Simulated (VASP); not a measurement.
# ZnS: change of polarisation, branches joined against displacement, fitted and tested on a withheld row

The database entry behind the starting cell differs from later determinations by our own check (about 0.1 % short), so it need not match the best structure at ambient conditions.

System: ZnS, 1 Zn and 1 S in the cell, space group F-43m. Cell as run: a = 3.821, b = 3.821, c = 3.821 Å, angles 60.0, 60.0, 60.0°, 2 atoms. From the study “Born charge of ZnS from moved atoms”.

Method: Born charge from Berry-phase polarisation, LDA; plane waves and PAW (VASP 6.6.1).

Results; the value marked ? is withheld:

| displacement (Å) | change of polarisation, branches joined (μC/cm²) |
| --- | --- |
| -0.04 | -3.243 |
| -0.02 | ? |
| 0 | 0.000 |
| 0.02 | 1.622 |
| 0.04 | 3.245 |

Q: What change of polarisation, branches joined should the row at displacement = -0.02 Å hold? Fit a suitable law to the other rows.

**Law.** For small displacements the polarisation changes in proportion to them, with the effective charge as the constant. In symbols, ΔP = c0 + c1 u, with change of polarisation, branches joined in μC/cm².

**Fit.** Least squares on 4 rows: the means are 0.005 for u and 0.406 for the value; the sums about the means are Sxx = 0.0035 and Sxy = 0.28384. So c1 = Sxy/Sxx = 81.0971 and c0 = 0.406 − c1 × 0.005 = 5.1429e-4.

| displacement (Å) | computed | fit | computed − fit |
| --- | --- | --- | --- |
| -0.04 | -3.243 | -3.2434 | 0.0004 |
| 0 | 0.000 | 0.0005 | -0.0005 |
| 0.02 | 1.622 | 1.6225 | -0.0005 |
| 0.04 | 3.245 | 3.2444 | 0.0006 |

The slope is 81.1 μC/cm² per Å; times the cell's volume, 39.45 Å³, over 1602 it is a dipole of 2 e Å a cell per Å of this displacement.

**Prediction.** At displacement = -0.02 Å the law predicts -1.6214 μC/cm². The computed value is -1.622 μC/cm², within one unit of its last digit of the prediction. The row lies between fitted rows, so this is an interpolation. The miss is of the size of the rounding of the printed values.

Measured cost of this study's runs, whether or not they are used above (VASP, LDA, ZnS, 2 atoms, k-mesh 8×8×8, cutoff 400 eV), all on 2 MPI ranks of AMD EPYC 7R43 (Zen 3), shared host:

| run | runs | wall time |
| --- | --- | --- |
| SCF | 6 | 14 to 78 s each |
| dielectric response | 1 | 3.4 min |

[Hosts, paths, dates, database ids (printed as entryN), source tags and the programs' standing remarks are cut or masked in the printed files.]
